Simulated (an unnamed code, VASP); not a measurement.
# WO3 in two plane-wave programs, part 2 of 2

Wanted: the spread between two codes on one cell, functional and k mesh.

VASP 6.6.1 and the unnamed code.

So far: Starting point; VASP: band structure, LDA.

## Step 3: unnamed code: band structure, LDA

Level of this step: the unnamed code beside VASP: Kohn-Sham DFT, plane waves, LDA (unnamed code).

The unnamed code runs on its default PAW (the set named soft_2) files.

The same cell, functional (in two slightly different forms), mesh and smearing now go to the unnamed code, which takes its cutoff from its data sets.

File input.yaml:

```yaml
crystal:
  lattice:
    - [5.2885, 0.0, 0.0]
    - [0.0, 5.2885, 0.0]
    - [0.0, 0.0, 7.8626]
  atoms:
    - { symbol: W, position: [0.5, 0.0, 0.2832] }
    - { symbol: W, position: [0.0, 0.5, 0.2168] }
    - { symbol: W, position: [0.0, 0.5, 0.7168] }
    - { symbol: W, position: [0.5, 0.0, 0.7832] }
    - { symbol: O, position: [0.2251, 0.7749, 0.25] }
    - { symbol: O, position: [0.7251, 0.7251, 0.25] }
    - { symbol: O, position: [0.7749, 0.2251, 0.25] }
    - { symbol: O, position: [0.2749, 0.2749, 0.25] }
    - { symbol: O, position: [0.2749, 0.7251, 0.75] }
    - { symbol: O, position: [0.7749, 0.7749, 0.75] }
    - { symbol: O, position: [0.7251, 0.2749, 0.75] }
    - { symbol: O, position: [0.2251, 0.2251, 0.75] }
    - { symbol: O, position: [0.5, 0.0, 0.003] }
    - { symbol: O, position: [0.0, 0.5, 0.497] }
    - { symbol: O, position: [0.0, 0.5, 0.997] }
    - { symbol: O, position: [0.5, 0.0, 0.503] }
hamiltonian:
  xc: lda
  pseudopotentials: { kind: paw }
kpoints:
  mp_grid: { grid: [4, 4, 2] }
  band_path:
    path:
      - [0.0, 0.0, 0.0]
      - [0.0, 0.14286, 0.0]
      - [0.0, 0.28571, 0.0]
      - [0.0, 0.5, 0.0]
      - [0.07143, 0.5, 0.0]
      - [0.28571, 0.5, 0.0]
      - [0.42857, 0.5, 0.0]
      - [0.42857, 0.42857, 0.0]
      - [0.28571, 0.28571, 0.0]
      - [0.07143, 0.07143, 0.0]
      - [0.0, 0.0, 0.0]
      - [0.0, 0.0, 0.14286]
      - [0.0, 0.0, 0.28571]
      - [0.0, 0.0, 0.35714]
      - [0.0, 0.0, 0.5]
      - [0.0, 0.14286, 0.5]
      - [0.0, 0.28571, 0.5]
      - [0.0, 0.5, 0.5]
      - [0.07143, 0.5, 0.5]
      - [0.28571, 0.5, 0.5]
      - [0.42857, 0.5, 0.5]
      - [0.5, 0.5, 0.5]
      - [0.28571, 0.28571, 0.5]
      - [0.14286, 0.14286, 0.5]
      - [0.0, 0.5, 0.0]
      - [0.0, 0.5, 0.14286]
      - [0.0, 0.5, 0.35714]
      - [0.0, 0.5, 0.5]
      - [0.5, 0.5, 0.14286]
      - [0.5, 0.5, 0.28571]
      - [0.5, 0.5, 0.5]
    npoints: 1
scf:
  occupations: { method: gaussian, width: 0.01 }
  n_extra_bands: 14
output:
  forces: true
  stress: true
  eigenvalues: true
  write_density: true
  write_potential: true
  elf: true
  volumetric_format: npy
```

Command:

```
> dft run input.yaml --threads 4 --pin off --max-ram 9216MiB --backend cpu --events-out ev --progress --plain --runs-dir out
```

Numbers of over 12 decimals in the logs are rounded to 6 here.

Output:

```text
scf.n_extra_bands = 14 over 64 filled bands (N_el = 128.0): the run solves 78 bands
Engine: dft, aarch64-unknown-linux-gnu
Pseudopotentials: kind: paw
Pseudopotential: W, paw, valence charge 14, recommended cutoff 420 eV (normal), W.paw
Pseudopotential: O, paw, valence charge 6, recommended cutoff 420 eV (normal), O.paw
Functional definition: SPW92
  exchange = slater_x
  correlation = pw_c
Crystal: 16 atoms, lattice volume = 219.903 Å³
Basis set: ecut = 420 eV, 4291 PW (Γ)
Bands: 78, of which v1, the nominal top of the filled ones, is band 64 counted from 1 (63 counted from 0)
Symmetry: 16 space group operations
Space group: P4/ncc (ITA 130), of the structure as read, at distance tolerance 6.0e-5 Å
k-points: 12 of 32
Non-local potential: W, projectors of the file, l = 0: 3, l = 1: 2, l = 2: 2, l = 3: 1
Non-local potential: O, projectors of the file, l = 0: 2, l = 1: 2, l = 2: 1
PAW form: soft (Blöchl's): semilocal exchange-correlation on the pseudo side does not see the compensation charge
PAW frozen core: W, regenerated for the run's functional, and the local potential with it (the file was generated under x = pbe(κ = 0.804, μ = 0.219515), c = pbe(β = 0.066725))
PAW frozen core: O, regenerated for the run's functional, and the local potential with it (the file was generated under x = pbe(κ = 0.804, μ = 0.219515), c = pbe(β = 0.066725))
PAW one-centre angular grid: W, 590 points (default); XC on 64 Gauss nodes
PAW one-centre angular grid: O, 110 points (default); XC on 64 Gauss nodes
Initial density: superposition of atomic densities (neutral atoms: chi_scale 0, normalization atom), corrected by the library's trained network
Initial wavefunctions: pseudopotential atomic-orbital guess
Functional: x = slater, c = lda
SCF iter   1: F=—  HF=-47186.992154 eV  |F-HF|=—  |Δ(HF+E_count)|=         —  Δρ=1.93e-2  dr2=7.97e-1  ethr=1.77e-3  ⟨swp⟩=6.1  Hψ=3480  notcnv=0  defer=27
preconditioner: auto → Resta (q_TF=auto, 2.493 Å⁻¹)  ε∞=6.1  [insulator: Δε(μ)=0.422 eV  Ē_g=10.834 eV  σ=0.010 eV  W_gap=1.00  n_scr=50 (ndim 8)  ℏωp=24.5 eV  f_vac=0.188  D(μ)=0.00/eV (n_scr^D=0)  ε∞_Penn≈6.1]
SCF iter   2: F=—  HF=-47186.838650 eV  |F-HF|=—  |Δ(HF+E_count)|=   1.54e-1  Δρ=7.13e-3  dr2=8.27e-2  ethr=6.22e-4  ⟨swp⟩=2.0  Hψ=1587  notcnv=0  defer=97
SCF iter   3: F=—  HF=-47186.821529 eV  |F-HF|=—  |Δ(HF+E_count)|=   1.71e-2  Δρ=2.31e-3  dr2=7.49e-3  ethr=6.46e-5  ⟨swp⟩=2.0  Hψ=1351  notcnv=0  defer=97
SCF iter   4: F=—  HF=-47186.819711 eV  |F-HF|=—  |Δ(HF+E_count)|=   1.82e-3  Δρ=9.18e-4  dr2=1.75e-3  ethr=5.85e-6  ⟨swp⟩=2.4  Hψ=1546  notcnv=0  defer=97
SCF iter   5: F=—  HF=-47186.819396 eV  |F-HF|=—  |Δ(HF+E_count)|=   3.15e-4  Δρ=2.31e-4  dr2=1.36e-4  ethr=1.37e-6  ⟨swp⟩=2.0  Hψ=1369  notcnv=0  defer=97
SCF iter   6: F=—  HF=-47186.819434 eV  |F-HF|=—  |Δ(HF+E_count)|=   3.82e-5  Δρ=7.41e-5  dr2=2.50e-5  ethr=1.06e-7  ⟨swp⟩=2.3  Hψ=1412  notcnv=0  defer=97
SCF iter   7: F=—  HF=-47186.819775 eV  |F-HF|=—  |Δ(HF+E_count)|=   3.41e-4  Δρ=2.95e-5  dr2=3.20e-6  ethr=1.95e-8  ⟨swp⟩=2.3  Hψ=1181  notcnv=0  defer=97
SCF iter   8: F=-47186.819777 eV  HF=-47186.819777 eV  |F-HF|=1.00e-7  |Δ(HF+E_count)|=   2.45e-6  Δρ=5.53e-6  dr2=7.62e-8  ethr=7.81e-11  ⟨swp⟩=14.6  Hψ=7517  notcnv=0
SCF 1 converged in 8 iterations: F = -47186.819777 eV  dr2 = 7.62e-8
  greatest PAW one-centre occupation: 1.000 electrons in one spin orbital (limit 2), on the W atom at site 3 (counted from 0), in its partial waves of l = 0
NSCF: frozen V_eff on 31 k-points
SCF converged after 8 iterations
Free energy (F): -47186.819777 eV
Harris-Foulkes:  -47186.819777 eV  (|F-HF|=1.00e-7)
Internal energy: -47186.819777 eV  (E = F + TS)
E sigma→0 (E₀):  -47186.819777 eV
Fermi energy:    6.122149 eV
--- Per-component energies (eV) ---
  E_band       = -1431.261072
  E_kinetic    = 3869.237379
  E_local      = -10850.110697  (includes V_loc(G=0)·N_el)
  E_nonlocal   = 613.652416
  E_hartree    = 3973.003705
  E_xc         = -1914.082153
  E_vxc        = -2053.097399  (∫ρ·V_xc dr)
  E_paw        = -35000.648974  (= ΣΔE_a)
  E_vpaw       = -956.977652  (= ΣTr[D̂ρ^β])
  E_aug_tail   = 0.030015  (compensation charges beyond the density's cutoff)
  E_ewald      = -7880.197138
  E_core_change = 2.295670  (= ΣΔE_core)
  E_smearing   = -0.000000  (= −TS)
  E_closure    = -0.000000  (closes the sum)
  Σ components = -47186.819777   (vs F -47186.819777, Δ=0.00e0)
--- Forces (eV/Å), atoms counted from 1 ---
  atom   1  W     -0.00000000     0.00000000    -0.76997751
  atom   2  W      0.00000000    -0.00000000     0.76997751
  atom   3  W     -0.00000000     0.00000000     0.76997751
  atom   4  W      0.00000000    -0.00000000    -0.76997751
  atom   5  O      0.02843868    -0.02843868     0.00000000
  atom   6  O      0.02843868     0.02843868     0.00000000
  atom   7  O     -0.02843868     0.02843868     0.00000000
  atom   8  O     -0.02843868    -0.02843868     0.00000000
  atom   9  O     -0.02843868     0.02843868    -0.00000000
  atom  10  O     -0.02843868    -0.02843868    -0.00000000
  atom  11  O      0.02843868    -0.02843868    -0.00000000
  atom  12  O      0.02843868     0.02843868    -0.00000000
  atom  13  O      0.00000000     0.00000000     0.79650925
  atom  14  O      0.00000000     0.00000000    -0.79650925
  atom  15  O      0.00000000     0.00000000    -0.79650925
  atom  16  O      0.00000000     0.00000000     0.79650925
  max |Σ_I F_I| component: 2.22e-16 eV/Å
--- Stress (GPa, compression-positive) ---
       -4.607941       0.000000       0.000000
        0.000000      -4.607941       0.000000
        0.000000       0.000000       0.859279
  P = ⅓ Tr σ = -2.7855 GPa (-27.855 kbar)
--- Band table (eV; the first three rows and the last of 12) ---
  k-point 0: bands = [... 60 lower, 5.5243, 5.5243, 5.7596, 5.7619, 6.4824, 6.4889, 7.4983, 7.4983, ... 10 higher]
  k-point 1: bands = [... 60 lower, 4.9251, 4.9251, 5.7610, 5.7610, 6.4859, 6.4859, 8.6829, 8.6829, ... 10 higher]
  k-point 2: bands = [... 60 lower, 5.3826, 5.4684, 5.5484, 5.5503, 7.6396, 7.6671, 7.9940, 8.1666, ... 10 higher]
  k-point 11: bands = [... 60 lower, 4.8935, 4.8935, 4.8935, 4.8935, 8.7637, 8.7637, 8.7637, 8.7637, ... 10 higher]
```

Elapsed: 6.5 s, on 4 threads of Arm Neoverse V2, shared host; peak memory 0.79 GiB; 25 s of CPU time.

## Step 4: Side by side

Known differences besides the PAW data sets themselves: the two LDA forms differ slightly; the cutoff is 420 eV in the unnamed code and 440 eV in VASP; the unnamed code makes its cores anew for this functional, VASP keeps those of its LDA data sets. Total energies have different zeros and are not compared.

Both answers:

```
                     quantity  unnamed  VASP  difference
gap over the path points (eV)   0.720  0.704      +0.016
```

Forces on 10 of the 16 atoms, picked by the larger force of the two programs (eV/Å; atoms numbered as in POSCAR):

```
atom        unnamed x, y, z           VASP x, y, z
  W1   0.000, 0.000, -0.770   0.000, 0.000, -1.033
  W2    0.000, 0.000, 0.770    0.000, 0.000, 1.033
  W3    0.000, 0.000, 0.770    0.000, 0.000, 1.033
  W4   0.000, 0.000, -0.770   0.000, 0.000, -1.033
  O7   -0.028, 0.028, 0.000   -0.019, 0.019, 0.000
  O8  -0.028, -0.028, 0.000  -0.019, -0.019, 0.000
 O13    0.000, 0.000, 0.797    0.000, 0.000, 1.106
 O14   0.000, 0.000, -0.797   0.000, 0.000, -1.106
 O15   0.000, 0.000, -0.797   0.000, 0.000, -1.106
 O16    0.000, 0.000, 0.797    0.000, 0.000, 1.106
```

Levels at points of the path, from each program's valence-band top (eV; 4 filled, then empty):

```
k (reciprocal lattice)                                 unnamed                                    VASP
     0.000 0.000 0.000    -0.24 -0.24 0.00 0.00 0.72 0.73 1.74    -0.24 -0.24 0.00 0.00 0.70 0.71 1.73
     0.000 0.143 0.000  -0.29 -0.25 -0.08 -0.07 1.23 1.24 1.91  -0.29 -0.26 -0.08 -0.07 1.21 1.22 1.90
     0.000 0.286 0.000  -0.42 -0.31 -0.27 -0.27 2.10 2.14 2.37  -0.43 -0.32 -0.28 -0.27 2.09 2.13 2.36
     0.000 0.500 0.000  -0.67 -0.67 -0.52 -0.52 3.27 3.27 3.39  -0.67 -0.67 -0.52 -0.52 3.27 3.27 3.39
     0.071 0.500 0.000  -0.72 -0.72 -0.49 -0.49 3.07 3.07 3.49  -0.72 -0.72 -0.50 -0.50 3.06 3.06 3.48
     0.286 0.500 0.000  -1.27 -1.27 -0.31 -0.31 2.22 2.22 3.88  -1.27 -1.27 -0.32 -0.32 2.21 2.21 3.88
     0.429 0.500 0.000  -1.32 -1.32 -0.25 -0.25 1.89 1.89 4.03  -1.32 -1.32 -0.26 -0.26 1.88 1.88 4.03
     0.429 0.429 0.000  -1.36 -1.29 -0.28 -0.24 1.84 2.02 3.94  -1.37 -1.30 -0.28 -0.25 1.83 2.01 3.94
     0.286 0.286 0.000  -0.77 -0.76 -0.54 -0.24 1.80 3.02 3.04  -0.78 -0.76 -0.54 -0.24 1.79 3.01 3.03
     0.071 0.071 0.000  -0.27 -0.24 -0.04 -0.04 1.01 1.02 1.74  -0.28 -0.24 -0.04 -0.04 1.00 1.00 1.73
```

The forces differ by 117 meV/Å r.m.s., which is 26.9 % of the r.m.s. force of 0.44 eV/Å (both taken over all components). Among the levels compared (up to four filled and three empty ones at each point), filled levels agree within 9 meV and empty ones within 16 meV.

## Step 5: Further runs

The difference is large enough to ask for its cause, so further runs change the set-up of one program at a time, as the table lists.

```
                                                           run  r.m.s. force difference (% of the r.m.s. force)
                                                      as above                                               27
cores kept as stored, as VASP does, whose cores stay as stored                                               25
                      unnamed's larger PAW set (cutoff 900 eV)                                               23
                   norm-conserving potentials (cutoff 1143 eV)                                               37
```

Wall times of the further runs, in the table's order: the unnamed code 6.1 s, the unnamed code 30 s and the unnamed code 25 s, on 4 threads of Arm Neoverse V2, shared host.

## Step 6: Outcome

- r.m.s. force difference (band structure, LDA): 27 % of the r.m.s. force

**Reading.** The r.m.s. force difference is 27 % of the r.m.s. force (band structure, LDA), beyond the 3 % picked in this series as the mark of a large difference. For band structure, LDA: no further run halves the r.m.s. force difference; only the unnamed code's side was varied. How closely two codes agree says nothing of how well the functional describes the real material.

[Lines on the potential files, build, host, timing and source positions are cut from VASP's logs without a mark.]

[Logs are printed without paths, hosts, clocks, repeated set-up lines and the standing remarks that a program may print on its own settings, such as how far it seeks lower states.]

[Hosts, paths, dates, database ids (printed as entryN), source tags and the programs' standing remarks are cut or masked in the printed files.]
